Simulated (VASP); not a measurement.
# Fe2CoO4 with SCAN: from relaxation to properties, part 2 of 8

Aim: relax Fe2CoO4, then compute properties on the relaxed cell. Left out of this account: 1 further run (phonons: its modes failed a check). The start is a computed cell from the Materials Project.

VASP 6.6.1; SCAN, spin-polarised from a ferromagnetic start; plane waves and PAW (Fe, Co, O).

So far: Starting point; Relaxing cell and atoms (SCAN).

## Step 2: Relaxing cell and atoms (SCAN) (continued)

OUTCAR, selected parts (step 2):

```text
ion  position               nearest neighbor table
   1  0.625  0.625  0.125-   8 2.04   9 2.04  12 2.04  13 2.04  10 2.04  14 2.04   4 2.99   2 2.99
                             3 2.99   4 2.99   2 2.99   3 2.99
   2  0.625  0.125  0.625-   7 2.04   9 2.04  11 2.04  13 2.04  10 2.04  14 2.04   4 2.99   1 2.99
                             1 2.99   3 2.99   4 2.99   3 2.99
   3  0.125  0.625  0.625-   7 2.04   8 2.04  11 2.04  12 2.04  10 2.04  14 2.04   4 2.99   1 2.99
                             2 2.99   1 2.99   2 2.99   4 2.99
   4  0.625  0.625  0.625-   7 2.04   8 2.04   9 2.04  11 2.04  12 2.04  13 2.04   1 2.99   2 2.99
                             3 2.99   1 2.99   2 2.99   3 2.99
   5  0.250  0.250  0.250-  14 1.96  12 1.96  13 1.96  11 1.96
   6  0.000  0.000  0.000-  10 1.96   8 1.96   9 1.96   7 1.96
   7  0.866  0.866  0.403-   6 1.96   3 2.04   2 2.04   4 2.04
   8  0.866  0.403  0.866-   6 1.96   3 2.04   1 2.04   4 2.04
   9  0.403  0.866  0.866-   6 1.96   2 2.04   1 2.04   4 2.04
  10  0.866  0.866  0.866-   6 1.96   2 2.04   3 2.04   1 2.04
  11  0.384  0.384  0.847-   5 1.96   3 2.04   2 2.04   4 2.04
  12  0.384  0.847  0.384-   5 1.96   3 2.04   1 2.04   4 2.04
  13  0.847  0.384  0.384-   5 1.96   2 2.04   1 2.04   4 2.04
  14  0.384  0.384  0.384-   5 1.96   2 2.04   3 2.04   1 2.04

  LATTYP: Found a face centered cubic cell.
 ALAT       =     8.4463760200

 Subroutine GETGRP returns: Found 48 space group operations
 (whereof 24 operations were pure point group operations)

The static configuration has the point symmetry T_d .
 The point group associated with its full space group is O_h .

 Found      8 irreducible k-points:

   k-points           NKPTS =      8   k-points in BZ     NKDIM =      8   number of bands    NBANDS=     80

   dimension x,y,z NGX =    48 NGY =   48 NGZ =   48
   dimension x,y,z NGXF=    96 NGYF=   96 NGZF=   96

   ENCUT  =  520.0 eV  38.22 Ry    6.18 a.u.  11.10 11.10 11.10*2*pi/ulx,y,z

   NELECT =      98.0000    total number of electrons

 k-points in reciprocal lattice and weights: Automatic mesh
   0.00000000  0.00000000  0.00000000       0.016
   0.25000000  0.00000000  0.00000000       0.125
   0.50000000  0.00000000  0.00000000       0.062
   0.25000000  0.25000000  0.00000000       0.094
   0.50000000  0.25000000  0.00000000       0.375
  -0.25000000  0.25000000  0.00000000       0.188
   0.50000000  0.50000000  0.00000000       0.047
  -0.25000000  0.50000000  0.25000000       0.094

 average (electrostatic) potential at core
       1 -51.9633       2 -51.9633       3 -51.9633       4 -51.9634       5 -88.8323
       6 -88.8323       7 -74.4330       8 -74.4330       9 -74.4330      10 -74.4330
      11 -74.4330      12 -74.4330      13 -74.4330      14 -74.4330

 E-fermi :   4.4007

 spin component 1
 k-point     1 :       0.0000    0.0000    0.0000
  band No.  band energies     occupation
    ...
     58       3.9444      1.00000
     59       3.9444      1.00000
     60       3.9446      1.00000
     61       4.2517      0.99999
     62       4.2520      0.99999
     63       7.2561      0.00000
     64      11.7297      0.00000
     65      12.0242      0.00000
     66      12.0242      0.00000
     67      12.0244      0.00000
    ...

 k-point     2 :       0.2500    0.0000    0.0000
  band No.  band energies     occupation
    ...
     58       3.6418      1.00000
     59       3.8591      1.00000
     60       3.8591      1.00000
     61       4.1248      1.00000
     62       4.1250      1.00000
     63       8.1243      0.00000
     64      11.1385      0.00000
     65      12.2372      0.00000
     66      12.2373      0.00000
     67      12.4449      0.00000
    ...

 k-point     3 :       0.5000    0.0000    0.0000
  band No.  band energies     occupation
    ...
     58       3.5020      1.00000
     59       3.6876      1.00000
     60       3.6877      1.00000
     61       4.0757      1.00000
     62       4.0757      1.00000
     63       9.6034      0.00000
     64       9.9406      0.00000
     65      12.5619      0.00000
     66      12.5621      0.00000
     67      12.7595      0.00000
    ...

 k-point     4 :       0.2500    0.2500    0.0000
  band No.  band energies     occupation
    ...
     58       3.7825      1.00000
     59       3.8547      1.00000
     60       3.9136      1.00000
     61       3.9136      1.00000
     62       4.1580      1.00000
     63       8.4337      0.00000
     64      11.5388      0.00000
     65      12.1879      0.00000
     66      12.1880      0.00000
     67      12.5090      0.00000
    ...

 k-point     5 :       0.5000    0.2500    0.0000
  band No.  band energies     occupation
    ...
     58       3.6070      1.00000
     59       3.6527      1.00000
     60       3.6684      1.00000
     61       3.8388      1.00000
     62       4.0615      1.00000
     63       9.7603      0.00000
     64      10.8135      0.00000
     65      11.7586      0.00000
     66      12.5637      0.00000
     67      13.1350      0.00000
    ...

 k-point     6 :      -0.2500    0.2500    0.0000
  band No.  band energies     occupation
    ...
     58       3.5404      1.00000
     59       3.5948      1.00000
     60       3.7694      1.00000
     61       3.8687      1.00000
     62       4.0301      1.00000
     63       9.2265      0.00000
     64      11.1021      0.00000
     65      11.5023      0.00000
     66      12.5598      0.00000
     67      13.2753      0.00000
    ...

  Total       -0.0111804     -0.0111804     -0.0111804      0.0000000     -0.0000000      0.0000000
  in kB       -0.1198064     -0.1198064     -0.1198064      0.0000000     -0.0000000      0.0000000
  external PRESSURE =      -0.1198064 kB  Pullay stress =       0.0000000 kB

  energy-cutoff  :      520.00
  volume of cell :      149.52
      direct lattice vectors                 reciprocal lattice vectors
    -0.000000000  4.212625777  4.212625777    -0.118690818  0.118690818  0.118690818
     4.212625777  0.000000000  4.212625777     0.118690818 -0.118690818  0.118690818
     4.212625777  4.212625777 -0.000000000     0.118690818  0.118690818 -0.118690818

 POSITION                                       TOTAL-FORCE (eV/Angst)
 -----------------------------------------------------------------------------------
      3.15947      3.15947      5.26578        -0.000000     -0.000000     -0.000000
      3.15947      5.26578      3.15947        -0.000000     -0.000000     -0.000000
      5.26578      3.15947      3.15947        -0.000000     -0.000000     -0.000000
      5.26578      5.26578      5.26578        -0.000000      0.000000     -0.000000
      2.10631      2.10631      2.10631        -0.000000      0.000000     -0.000000
      0.00000      0.00000      0.00000        -0.000000     -0.000000     -0.000000
      5.34533      5.34533      7.29255         0.000554      0.000554     -0.000554
      5.34533      7.29255      5.34533         0.000554     -0.000554      0.000554
      7.29255      5.34533      5.34533        -0.000554      0.000554      0.000554
      7.29255      7.29255      7.29255        -0.000554     -0.000554     -0.000554
      5.18624      5.18624      3.23901        -0.000554     -0.000554      0.000554
      5.18624      3.23901      5.18624        -0.000554      0.000554     -0.000554
      3.23901      5.18624      5.18624         0.000554     -0.000554     -0.000554
      3.23901      3.23901      3.23901         0.000554      0.000554      0.000554
 -----------------------------------------------------------------------------------
    total drift:                               -0.000000     -0.000000      0.000000

  FREE ENERGIE OF THE ION-ELECTRON SYSTEM (eV)
  ---------------------------------------------------
  free  energy   TOTEN  =      -177.4436533669 eV

  energy  without entropy=     -177.4436532415  energy(sigma->0) =     -177.44365330

 reached required accuracy - stopping structural energy minimisation

 total charge
# of ion       s       p       d       tot
------------------------------------------
    1        0.374   0.548   5.809   6.731
    2        0.374   0.548   5.809   6.731
    3        0.374   0.548   5.809   6.731
    4        0.374   0.548   5.809   6.731
    5        0.345   0.437   7.043   7.824
    6        0.345   0.437   7.043   7.824
    7        1.566   3.502   0.000   5.068
    8        1.566   3.502   0.000   5.068
    9        1.566   3.502   0.000   5.068
   10        1.566   3.502   0.000   5.068
   11        1.566   3.502   0.000   5.068
   12        1.566   3.502   0.000   5.068
   13        1.566   3.502   0.000   5.068
   14        1.566   3.502   0.000   5.068
--------------------------------------------------
tot         14.717  31.081  37.322  83.119

 magnetization (x)
# of ion       s       p       d       tot
------------------------------------------
    1        0.029   0.027   4.095   4.151
    2        0.029   0.027   4.095   4.151
    3        0.029   0.027   4.095   4.151
    4        0.029   0.027   4.095   4.151
    5        0.034   0.074   2.691   2.800
    6        0.034   0.074   2.691   2.800
    7        0.026   0.353   0.000   0.379
    8        0.026   0.353   0.000   0.379
    9        0.026   0.353   0.000   0.379
   10        0.026   0.353   0.000   0.379
   11        0.026   0.353   0.000   0.379
   12        0.026   0.353   0.000   0.379
   13        0.026   0.353   0.000   0.379
   14        0.026   0.353   0.000   0.379
--------------------------------------------------
tot          0.396   3.080  21.762  25.237

[... 6 further parts left out ...]
```

CONTCAR:

```
Fe2CoO4
   1.00000000000000
    -0.0000000000000000    4.2126257769856394    4.2126257769856394
     4.2126257769856394    0.0000000000000000    4.2126257769856394
     4.2126257769856394    4.2126257769856394   -0.0000000000000000
  Fe              Co              O
     4     2     8
Direct
     0.6250000000000000    0.6250000000000000    0.1250000000000000
     0.6250000000000000    0.1250000000000000    0.6250000000000000
     0.1250000000000000    0.6250000000000000    0.6250000000000000
     0.6250000000000000    0.6250000000000000    0.6250000000000000
     0.2500000000000000    0.2500000000000000    0.2500000000000000
     0.0000000000000000    0.0000000000000000    0.0000000000000000
     0.8655587883584801    0.8655587883584801    0.4033236349245666
     0.8655587883584801    0.4033236349245666    0.8655587883584801
     0.4033236349245666    0.8655587883584801    0.8655587883584801
     0.8655587883584801    0.8655587883584801    0.8655587883584801
     0.3844412116415198    0.3844412116415198    0.8466763650754333
     0.3844412116415198    0.8466763650754333    0.3844412116415198
     0.8466763650754333    0.3844412116415198    0.3844412116415198
     0.3844412116415198    0.3844412116415198    0.3844412116415198
```

The magnetic state follows from one typed start and may not be the lowest. The gap is read on the k-mesh alone, so it is an upper bound where the band edges lie off the mesh. The PAW data sets were made with PBE, which is usual practice but a small mismatch for other functionals. The run keeps the 48 symmetry operations of its start, so it cannot find a distortion of lower symmetry.

The steps of the relaxation:

```
step  energy less that of the first step (eV)  largest force (eV/Å)  pressure (GPa)  volume (Å³)
   1                                   0.0000                0.1087           -1.62       150.64
   2                                   0.0048                0.0878            1.77       148.29
   3                                  -0.0049                0.0356           -0.34       149.73
   4                                  -0.0048                0.0138            0.04       149.47
   5                                  -0.0049                0.0010           -0.01       149.52
```

```
conventional cell, symmetrised  before  after  change
                         a (Å)   8.446  8.425  -0.3 %
                         b (Å)   8.446  8.425  -0.3 %
                         c (Å)   8.446  8.425  -0.3 %
              volume (Å³/atom)   10.76  10.68  -0.7 %
```

Final coordinates:

```xyz
14
Lattice="0.0000 4.2126 4.2126 4.2126 0.0000 4.2126 4.2126 4.2126 0.0000" Properties=species:S:1:pos:R:3 pbc="T T T"
Fe    3.1595    3.1595    5.2658
Fe    3.1595    5.2658    3.1595
Fe    5.2658    3.1595    3.1595
Fe    5.2658    5.2658    5.2658
Co    2.1063    2.1063    2.1063
Co    0.0000    0.0000    0.0000
O     5.3453    5.3453    7.2926
O     5.3453    7.2926    5.3453
O     7.2926    5.3453    5.3453
O     7.2926    7.2926    7.2926
O     5.1862    5.1862    3.2390
O     5.1862    3.2390    5.1862
O     3.2390    5.1862    5.1862
O     3.2390    3.2390    3.2390
```

This step gave:

| Quantity | Value |
| --- | --- |
| electrons | 98 |
| bands | 80 |
| irreducible k-points | 8 |
| symmetry operations | 48 |
| free energy (TOTEN) | -177.4437 eV |
| Fermi energy | 4.401 eV |
| pressure | -0.01198 GPa |
| moment of the cell, from the last line of the log | 26 μB |
| metallic | no |
| valence top at k | 0, 0, 0 |
| conduction bottom at k | 0, 0, 0 |
| least direct gap at k | 0, 0, 0 |
| SCF cycles over all ionic steps | 68 |
| gap on the k-mesh | 0.2972 eV |
| least direct gap on the k-mesh | 0.2972 eV |

Spin moment in the PAW sphere by atom:

```
atom  spin moment in the PAW sphere (μB)
 Fe1                                4.15
 Fe2                                4.15
 Fe3                                4.15
 Fe4                                4.15
 Co5                                2.80
 Co6                                2.80
  O7                                0.38
  O8                                0.38
  O9                                0.38
 O10                                0.38
 O11                                0.38
 O12                                0.38
 O13                                0.38
 O14                                0.38
```

It ends with a largest force of 0.001 eV/Å and a pressure of -0.01 GPa.

Wall times in the study that this comes from, which may hold more runs than are used here (VASP, SCAN, spin-polarised, Fe2CoO4, 14 atoms, cutoff 520 eV), all on 8 MPI ranks of Intel Xeon Platinum 8488C (Sapphire Rapids), shared host:

| run | k-mesh | runs | wall time |
| --- | --- | --- | --- |
| cell relaxation | 4×4×4 | 1 | 8.4 min |
| SCF | 4×4×4 | 8 | 2.7 to 4.3 min each |
| SCF and bands | 4×4×4 | 1 | 15 min |
| SCF and DOS | 6×6×6 | 1 | 6.2 min |
| SCF and optical response | 6×6×6 | 1 | 10 min |

(Part 2 of 8 ends here.)

[Lines on the potential files, build, host, timing and source positions are cut from VASP's logs without a mark.]

[Logs are printed without paths, hosts, clocks, repeated set-up lines and the standing remarks that a program may print on its own settings, such as how far it seeks lower states.]

[Hosts, paths, dates, database ids (printed as entryN), source tags and the programs' standing remarks are cut or masked in the printed files.]

[A measured line is paired with the nearest computed mode of its activity, which favours agreement.]

[In band tables of VASP the shares of atoms and orbitals are scaled to a sum of 1 inside the atoms' spheres.]
